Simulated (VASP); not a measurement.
# PbC2: what each functional gives, and what it costs, part 7 of 9

How does the gap of PbC2 depend on the functional? The cell is invented: it takes the structure of a Materials Project entry for CaC2 (space group 139 there), with some of its atoms replaced by other elements, volume scaled by an estimate. It may not be a known or stable phase. LASPH is on for some levels and off for others; the table marks which.

VASP 6.6.1, plane waves and PAW; the level of theory is named at each step.

Still holding for the runs below: Spin-orbit coupling is off here; with elements this heavy it splits and shifts levels by tenths of an eV or more.

So far, least gap on mesh and path (eV): step 3 (bands, level PBE, k 5×5×5) 1.81; step 7 (bands, level TB-mBJ, k 5×5×5) 2.34; step 9 (bands, level HSE06, k 5×5×5) 2.50; step 10 (bands, level BLYP, k 5×5×5) 1.92; step 11 (bands, level TPSS, k 5×5×5) 1.86. The relaxed cell has a = 4.128, c = 6.755 Å (conventional setting).

## 13. Bands with r2SCAN-EpsX, k 5×5×5

This step: r2SCAN-EpsX, exact-exchange share 1/7.131; plane waves and PAW (Pb_d, C); invented cell (VASP 6.6.1).

Here the share of exact exchange is set to the inverse of the computed dielectric constant, since screening weakens exchange.

File INCAR:

```
SYSTEM = PbC2
PREC = Accurate
ENCUT = 520
EDIFF = 1E-06
NELM = 100
ISMEAR = 0
SIGMA = 0.02
LREAL = .FALSE.
ALGO = Normal
LHFCALC = .TRUE.
AEXX = 0.14
METAGGA = R2SCAN
LASPH = .TRUE.
PRECFOCK = Fast
HFRCUT = -1
LORBIT = 11
LWAVE = .FALSE.
LCHARG = .FALSE.
KPAR = 4
```

File POSCAR:

```
PbC2
1.0
   -2.0641848795      2.0641848795      3.3773085415
    2.0641848795     -2.0641848795      3.3773085415
    2.0641848795      2.0641848795     -3.3773085415
Pb C
1 2
Direct
    0.0000000000      0.0000000000      0.0000000000
    0.5940435273      0.5940435273      0.0000000000
    0.4059564727      0.4059564727      0.0000000000
```

File KPOINTS:

```
Automatic mesh
0
Gamma
5 5 5
0 0 0
```

File KPOINTS_OPT:

```
Line mode
6
Line-mode
Reciprocal
  0.00000000   0.00000000   0.00000000 GAMMA
  0.00000000   0.00000000   0.50000000 X

  0.00000000   0.00000000   0.50000000 X
 -0.18677800   0.18677800   0.50000000 Y

 -0.18677800   0.18677800   0.50000000 Y
 -0.34338900   0.34338900   0.34338900 S

 -0.34338900   0.34338900   0.34338900 S
  0.00000000   0.00000000   0.00000000 GAMMA

  0.00000000   0.00000000   0.00000000 GAMMA
  0.50000000   0.50000000  -0.50000000 Z

  0.50000000   0.50000000  -0.50000000 Z
  0.34338900   0.65661100  -0.34338900 S1

  0.34338900   0.65661100  -0.34338900 S1
  0.00000000   0.50000000   0.00000000 N

  0.00000000   0.50000000   0.00000000 N
  0.25000000   0.25000000   0.25000000 P

  0.25000000   0.25000000   0.25000000 P
  0.50000000   0.50000000  -0.18677800 Y1

  0.50000000   0.50000000  -0.18677800 Y1
  0.50000000   0.50000000  -0.50000000 Z

  0.00000000   0.00000000   0.50000000 X
  0.25000000   0.25000000   0.25000000 P
```

The projector-augmented-wave data sets are Pb_d and C (PBE family, release 64).

The run is started by

```bash
mpirun -np 4 vasp_std
```

Numbers of over 12 decimals in the logs are rounded to 6 here.

Log:

```text
[banner, memory and clock lines left out]
running    4 mpi-ranks, on    1 nodes
[...]
[... a notice as in an earlier step ...]

 LDA part: xc-table for (None), standard interpolation
 found WAVECAR, reading the header
 POSCAR, INCAR and KPOINTS ok, starting setup
[...]
HFRCUT set to (new)   11.976128
 reading WAVECAR
 the WAVECAR file was read successfully
 initial charge from wavefunction
 entering main loop
       N       E                     dE             d eps       ncg     rms          rms(c)
DAV:   1    -0.677855877306E+02   -0.67786E+02   -0.74023E-01   589   0.110E+01    0.844E-01
DAV:   2    -0.677894518923E+02   -0.38642E-02   -0.32213E-02   743   0.167E+00    0.504E-01
DAV:   3    -0.677894703721E+02   -0.18480E-04   -0.22020E-03   849   0.617E-01    0.295E-01
DAV:   4    -0.677894669101E+02    0.34620E-05   -0.31498E-04   799   0.228E-01    0.178E-01
[...]
DAV:   8    -0.677895205606E+02   -0.44465E-05   -0.30965E-06   582   0.203E-02    0.235E-02
DAV:   9    -0.677895226668E+02   -0.21062E-05   -0.11679E-06   340   0.125E-02    0.143E-02
DAV:  10    -0.677895236405E+02   -0.97372E-06   -0.74590E-07   291   0.956E-03
   1 F= -.67789524E+02 E0= -.67789524E+02  d E =-.128651E-16
 Start KPOINTS_OPT (optional k-point list driver)
k-point batch [1-18\66]
       N       E                     dE             ncg
DAV:   1     0.562605020308E+03   -0.10410E+05      548
DAV:   2    -0.290797291627E+04   -0.34706E+04      638
DAV:   3    -0.322135577508E+04   -0.31338E+03      666
DAV:   4    -0.323302782704E+04   -0.11672E+02      713
DAV:   5    -0.323330804119E+04   -0.28021E+00      803
DAV:   6    -0.323332199604E+04   -0.13955E-01      883
DAV:   7    -0.323332214719E+04   -0.15116E-03      788
DAV:   8    -0.323332214876E+04   -0.15668E-05      623
DAV:   9    -0.323332214900E+04   -0.23598E-06      620
[...]
k-point batch [55-66\66]
       N       E                     dE             ncg
DAV:   1     0.485671201700E+04   -0.83628E+04      360
DAV:   2     0.256442082669E+04   -0.22923E+04      423
DAV:   3     0.235233674931E+04   -0.21208E+03      402
DAV:   4     0.234329102313E+04   -0.90457E+01      488
DAV:   5     0.234303752113E+04   -0.25350E+00      576
DAV:   6     0.234303036019E+04   -0.71609E-02      576
DAV:   7     0.234303028258E+04   -0.77605E-04      576
DAV:   8     0.234303028172E+04   -0.86527E-06      440
```

Run time: 10 min. Hardware: 4 MPI ranks of Intel Xeon 6975P-C (Granite Rapids), shared host; peak memory 1 GiB; 41 min of CPU time.

OUTCAR, selected parts (step 13):

```text
 POSITION                                       TOTAL-FORCE (eV/Angst)
 -----------------------------------------------------------------------------------
      0.00000      0.00000      0.00000        -0.000000     -0.000000      0.000000
      0.00000      0.00000      4.01254         0.000000      0.000000     -0.900590
      0.00000      0.00000      2.74208        -0.000000     -0.000000      0.900590
 -----------------------------------------------------------------------------------
    total drift:                                0.000001      0.000000     -0.000000

  FREE ENERGIE OF THE ION-ELECTRON SYSTEM (eV)
  ---------------------------------------------------
  free  energy   TOTEN  =       -67.7895236405 eV

  energy  without entropy=      -67.7895236405  energy(sigma->0) =      -67.78952364

[... 2 parts as in an earlier step ...]

[... 1 further part left out ...]
[key lines of the parts left out:]
E-fermi :   3.0751
```

The electronic bands at the labelled points (eV, zero at the valence-band top; v1 is the highest filled band, c1 the lowest empty one):

```csv
point,v4,v3,v2,v1,c1,c2
Γ,-4.42,-2.59,-2.59,-0.25,4.95,5.10
0.40 of the way,-4.77,-2.96,-2.00,-0.29,4.17,4.17
X,-5.43,-4.94,-3.66,-0.71,3.20,6.05
0.40 of the way,-5.54,-4.87,-3.35,-0.69,3.29,5.71
Y,-5.98,-4.52,-2.24,-0.69,3.78,4.45
0.60 of the way,-6.33,-3.55,-1.65,-1.20,4.26,4.36
S,-6.40,-2.83,-2.08,-1.29,4.47,4.52
0.60 of the way,-4.81,-2.31,-2.30,0.00,3.58,4.14
Γ,-4.42,-2.59,-2.59,-0.25,4.95,5.10
0.60 of the way,-4.71,-3.16,-3.16,-2.08,5.76,5.76
Z,-7.00,-3.44,-3.44,-0.95,6.46,6.80
0.60 of the way,-6.77,-3.20,-2.86,-1.07,5.37,5.47
S1,-6.40,-2.83,-2.08,-1.29,4.47,4.52
0.60 of the way,-5.10,-2.41,-2.38,-1.14,3.26,4.35
N,-4.07,-3.39,-2.27,-0.77,2.76,4.05
0.40 of the way,-4.05,-3.60,-2.73,-1.99,3.75,4.56
P,-4.37,-4.37,-3.52,-2.82,4.49,4.49
0.40 of the way,-4.65,-4.58,-3.65,-1.74,3.79,5.34
Y1,-5.98,-4.52,-2.24,-0.69,3.78,4.45
0.40 of the way,-6.57,-3.95,-1.83,-1.17,4.79,4.82
Z,-7.00,-3.44,-3.44,-0.95,6.46,6.80
jump to X,-5.43,-4.94,-3.66,-0.71,3.20,6.05
0.60 of the way,-4.72,-4.47,-3.98,-1.80,3.73,5.35
P,-4.37,-4.37,-3.52,-2.82,4.49,4.49
```

Of the projections kept (Pb, C), the largest for each band there; the rest of the weight can lie on other orbitals:

```csv
point,v4,v3,v2,v1,c1,c2
Γ,C 0.97,C 0.90,C 0.90,C 0.66,Pb 0.95,C 0.90
X,C 0.90,C 0.71,C 0.78,C 0.82,C 0.82,Pb 0.78
Y,C 0.87,C 0.74,C 0.85,C 0.79,C 0.75,Pb 0.79
S,C 0.84,C 0.89,C 0.61,C 0.93,Pb 0.62,C 0.66
Γ,C 0.97,C 0.90,C 0.90,C 0.66,Pb 0.95,C 0.90
Z,C 0.82,C 0.84,C 0.84,C 0.96,Pb 0.51,Pb 1.00
```

The electronic bands as a text plot (rows in eV, shown from -8.0 to 6.8 only; labels by their first letter):

```
    6.5 |                           ++++                    ++
    5.9 |       +++                +                       ++ +
    5.3 |+     +             ++++++     ++           ++    +   +
    4.6 |++  ++    +  ++       +         ++ +   +++++  ++ +     +
    4.0 | +++       +++ ++  +++           ++ +++++  ++  ++     ++
    3.4 |    +++++++    +++++              ++         ++      +
    2.8 |                                    +++
    2.2 |
    1.6 |
    0.9 |
    0.3 |
   -0.3 |****             ******
   -0.9 |    ********** **      **    ****  ****      *********
   -1.5 |            *****          **    **         *   **    *
   -2.1 | ***       *  ******     **       ******   *   *       *
   -2.8 |******    *   *     ******     **** *  ****   *   *
   -3.4 |    ******   *            ******     *** ** **     **
   -4.0 |      *     *          ***           ***** *    ***  ***
   -4.6 |****     ***       ****   *         *     ******      **
   -5.2 |    *****        **                *         *       *
   -5.8 |         ***   **          **    **           **
   -6.5 |            ***                 *               **
   -7.1 |                             ***                  ***
   -7.7 |      ******               **  **         *********  ***
         Γ       X  Y  S       Γ      Z   S   N    P    Y   Z|X P
```

The gap is 2.76 eV, indirect. Against PBE that is +0.96 eV; this run took 49 times the core time, on fewer points of the path.

## 14. Bands with r2SCAN50, k 5×5×5

This step: r2SCAN50; plane waves and PAW (Pb_d, C); invented cell (VASP 6.6.1).

r2SCAN50 takes half of its exchange as exact exchange. A prediction first. If the gap is linear in the share of exact exchange, r2SCAN (2.08 eV at 0) and r2SCAN-EpsX (2.76 eV at 0.140) give a slope of 4.88 eV per unit share, so a share of 0.500 should give 4.52 eV.

Edit INCAR of step 13 so:

```diff
@@ -10,3 +10,3 @@
 LHFCALC = .TRUE.
-AEXX = 0.14
+AEXX = 0.5
 METAGGA = R2SCAN
```

POSCAR is that of step 13.

KPOINTS is that of step 13.

KPOINTS_OPT is that of step 13.

The run is started by

```bash
mpirun -np 4 vasp_std
```

Log:

```text
[... set-up lines as in an earlier step ...]
 entering main loop
       N       E                     dE             d eps       ncg     rms          rms(c)
DAV:   1    -0.554233862858E+02   -0.55423E+02   -0.23773E+00   576   0.191E+01    0.142E+00
DAV:   2    -0.554794888375E+02   -0.56103E-01   -0.19829E-01   722   0.297E+00    0.102E+00
DAV:   3    -0.554795390260E+02   -0.50189E-04   -0.20121E-02   668   0.125E+00    0.602E-01
DAV:   4    -0.554780950577E+02    0.14440E-02   -0.27757E-03   681   0.680E-01    0.351E-01
[...]
DAV:   9    -0.554771708257E+02    0.65888E-05   -0.10706E-05   638   0.313E-02    0.207E-02
DAV:  10    -0.554771695050E+02    0.13206E-05   -0.42390E-06   638   0.169E-02    0.112E-02
DAV:  11    -0.554771692695E+02    0.23553E-06   -0.87877E-07   431   0.840E-03
   1 F= -.55477169E+02 E0= -.55477169E+02  d E =-.794558E-25
 Start KPOINTS_OPT (optional k-point list driver)
k-point batch [1-18\66]
       N       E                     dE             ncg
DAV:   1     0.562955809730E+03   -0.10409E+05      548
DAV:   2    -0.373529036003E+04   -0.42982E+04      603
DAV:   3    -0.419022682166E+04   -0.45494E+03      638
DAV:   4    -0.421435237803E+04   -0.24126E+02      666
[...]
DAV:   8    -0.421516420591E+04   -0.28750E-04      557
DAV:   9    -0.421516420754E+04   -0.16301E-05      473
DAV:  10    -0.421516420769E+04   -0.15378E-06      494
[...]
k-point batch [55-66\66]
       N       E                     dE             ncg
DAV:   1     0.478348731465E+04   -0.84360E+04      367
DAV:   2     0.202970908391E+04   -0.27538E+04      381
DAV:   3     0.170759232611E+04   -0.32212E+03      409
DAV:   4     0.168537741949E+04   -0.22215E+02      459
[...]
DAV:   8     0.168461853856E+04   -0.24851E-04      429
DAV:   9     0.168461853753E+04   -0.10278E-05      334
DAV:  10     0.168461853747E+04   -0.61938E-07      334
```

Run time: 12 min. Hardware: 4 MPI ranks; peak memory 1 GiB; 46 min of CPU time.

From OUTCAR (step 14):

```text
 POSITION                                       TOTAL-FORCE (eV/Angst)
 -----------------------------------------------------------------------------------
      0.00000      0.00000      0.00000        -0.000000     -0.000000      0.000000
      0.00000      0.00000      4.01254         0.000000      0.000000     -1.753801
      0.00000      0.00000      2.74208        -0.000000     -0.000000      1.753801
 -----------------------------------------------------------------------------------
    total drift:                                0.000002      0.000001     -0.000000

  FREE ENERGIE OF THE ION-ELECTRON SYSTEM (eV)
  ---------------------------------------------------
  free  energy   TOTEN  =       -55.4771692695 eV

  energy  without entropy=      -55.4771692695  energy(sigma->0) =      -55.47716927

[... 2 parts as in an earlier step ...]

[... 1 further part left out ...]
[key lines of the parts left out:]
E-fermi :   2.1086
```

Electronic bands along the path, in eV, zero at the valence-band top; v1 is the highest filled band, c1 the lowest empty one:

```csv
point,v4,v3,v2,v1,c1,c2
Γ,-5.22,-2.92,-2.92,-0.46,6.97,7.46
0.40 of the way,-5.62,-3.34,-2.38,-0.37,6.12,6.29
X,-6.37,-5.60,-4.14,-1.15,5.22,8.21
0.40 of the way,-6.48,-5.52,-3.80,-1.10,5.33,7.98
Y,-6.98,-5.13,-2.66,-0.97,5.89,6.48
0.60 of the way,-7.37,-4.00,-2.02,-1.51,6.22,6.54
S,-7.45,-3.19,-2.22,-1.88,6.48,6.71
0.60 of the way,-5.66,-2.76,-2.60,0.00,5.65,6.10
Γ,-5.22,-2.92,-2.92,-0.46,6.97,7.46
0.60 of the way,-5.29,-3.57,-3.57,-2.75,8.17,8.17
Z,-7.80,-3.89,-3.89,-1.54,8.63,8.65
0.60 of the way,-7.87,-3.61,-3.17,-1.67,7.55,7.63
S1,-7.45,-3.19,-2.22,-1.88,6.48,6.71
0.60 of the way,-5.96,-3.03,-2.71,-1.10,5.12,6.45
N,-4.76,-4.18,-2.55,-0.67,4.58,6.08
0.40 of the way,-4.73,-4.28,-3.23,-2.09,5.77,6.73
P,-4.95,-4.95,-4.03,-3.58,6.70,6.70
0.40 of the way,-5.34,-5.27,-4.15,-2.23,5.90,7.64
Y1,-6.98,-5.13,-2.66,-0.97,5.89,6.48
0.40 of the way,-7.64,-4.47,-2.00,-1.74,6.86,7.02
Z,-7.80,-3.89,-3.89,-1.54,8.63,8.66
jump to X,-6.37,-5.60,-4.14,-1.15,5.22,8.21
0.60 of the way,-5.35,-5.22,-4.50,-2.34,5.83,7.65
P,-4.95,-4.95,-4.03,-3.58,6.70,6.70
```

Of the projections kept (Pb, C), the largest for each band there; the rest of the weight can lie on other orbitals:

```csv
point,v4,v3,v2,v1,c1,c2
Γ,C 0.97,C 0.91,C 0.91,C 0.60,Pb 0.95,C 0.88
X,C 0.91,C 0.73,C 0.79,C 0.78,C 0.79,Pb 0.78
Y,C 0.88,C 0.76,C 0.88,C 0.74,C 0.72,Pb 0.80
S,C 0.86,C 0.90,C 0.58,C 0.94,Pb 0.63,C 0.63
Γ,C 0.97,C 0.91,C 0.91,C 0.60,Pb 0.95,C 0.88
Z,Pb 0.94,C 0.84,C 0.84,C 0.96,Pb 1.00,Pb 0.50
```

The electronic bands as a text plot (rows in eV, shown from -8.0 to 8.9 only; labels by their first letter):

```
    8.5 |       ++                  ++++                    +++
    7.8 |      +  +          ++ ++++    +            ++    +   +
    7.1 |++        +           +         +       +  +  +  +     +
    6.4 | +++++     ++++    +++           +++++++++++   ++      +
    5.7 |    +++   +    +++++              +    +    ++++      +
    5.0 |       +++       ++                ++ +              +
    4.3 |                                     +
    3.6 |
    2.9 |
    2.2 |
    1.5 |
    0.8 |
    0.1 |                 ***
   -0.6 |****                ***             **
   -1.3 |    ********** **      **    ***  **  *      **** ****
   -2.0 |            *****          **   **     *    *   **    *
   -2.7 |******    **   ************     *******    *   *  *    *
   -3.4 |  ****        *          **    **   *  ****  **    *
   -4.1 |      ****   *           * ****      *** ** *    *****
   -4.8 |      *    **          **            *******   **     **
   -5.5 |****   ****        ****   *         *       ***      **
   -6.2 |    ******       **                *         *       *
   -6.9 |          ***  **          **    **           **
   -7.6 |             **              ****               *****
         Γ       X  Y  S       Γ      Z   S   N    P    Y   Z|X P
```

The gap is 4.58 eV, indirect. Against PBE that is +2.77 eV; this run took 54 times the core time, on fewer points of the path. The straight line predicted 4.52 eV, which is -0.06 eV off.

(Part 7 of 9 ends here.)

[Lines on the potential files, build, host, timing and source positions are cut from VASP's logs without a mark.]

[Logs are printed without paths, hosts, clocks, repeated set-up lines and the standing remarks that a program may print on its own settings, such as how far it seeks lower states.]

[Hosts, paths, dates, database ids (printed as entryN), source tags and the programs' standing remarks are cut or masked in the printed files.]

[A measured line is paired with the nearest computed mode of its activity, which favours agreement.]

[In band tables of VASP the shares of atoms and orbitals are scaled to a sum of 1 inside the atoms' spheres.]
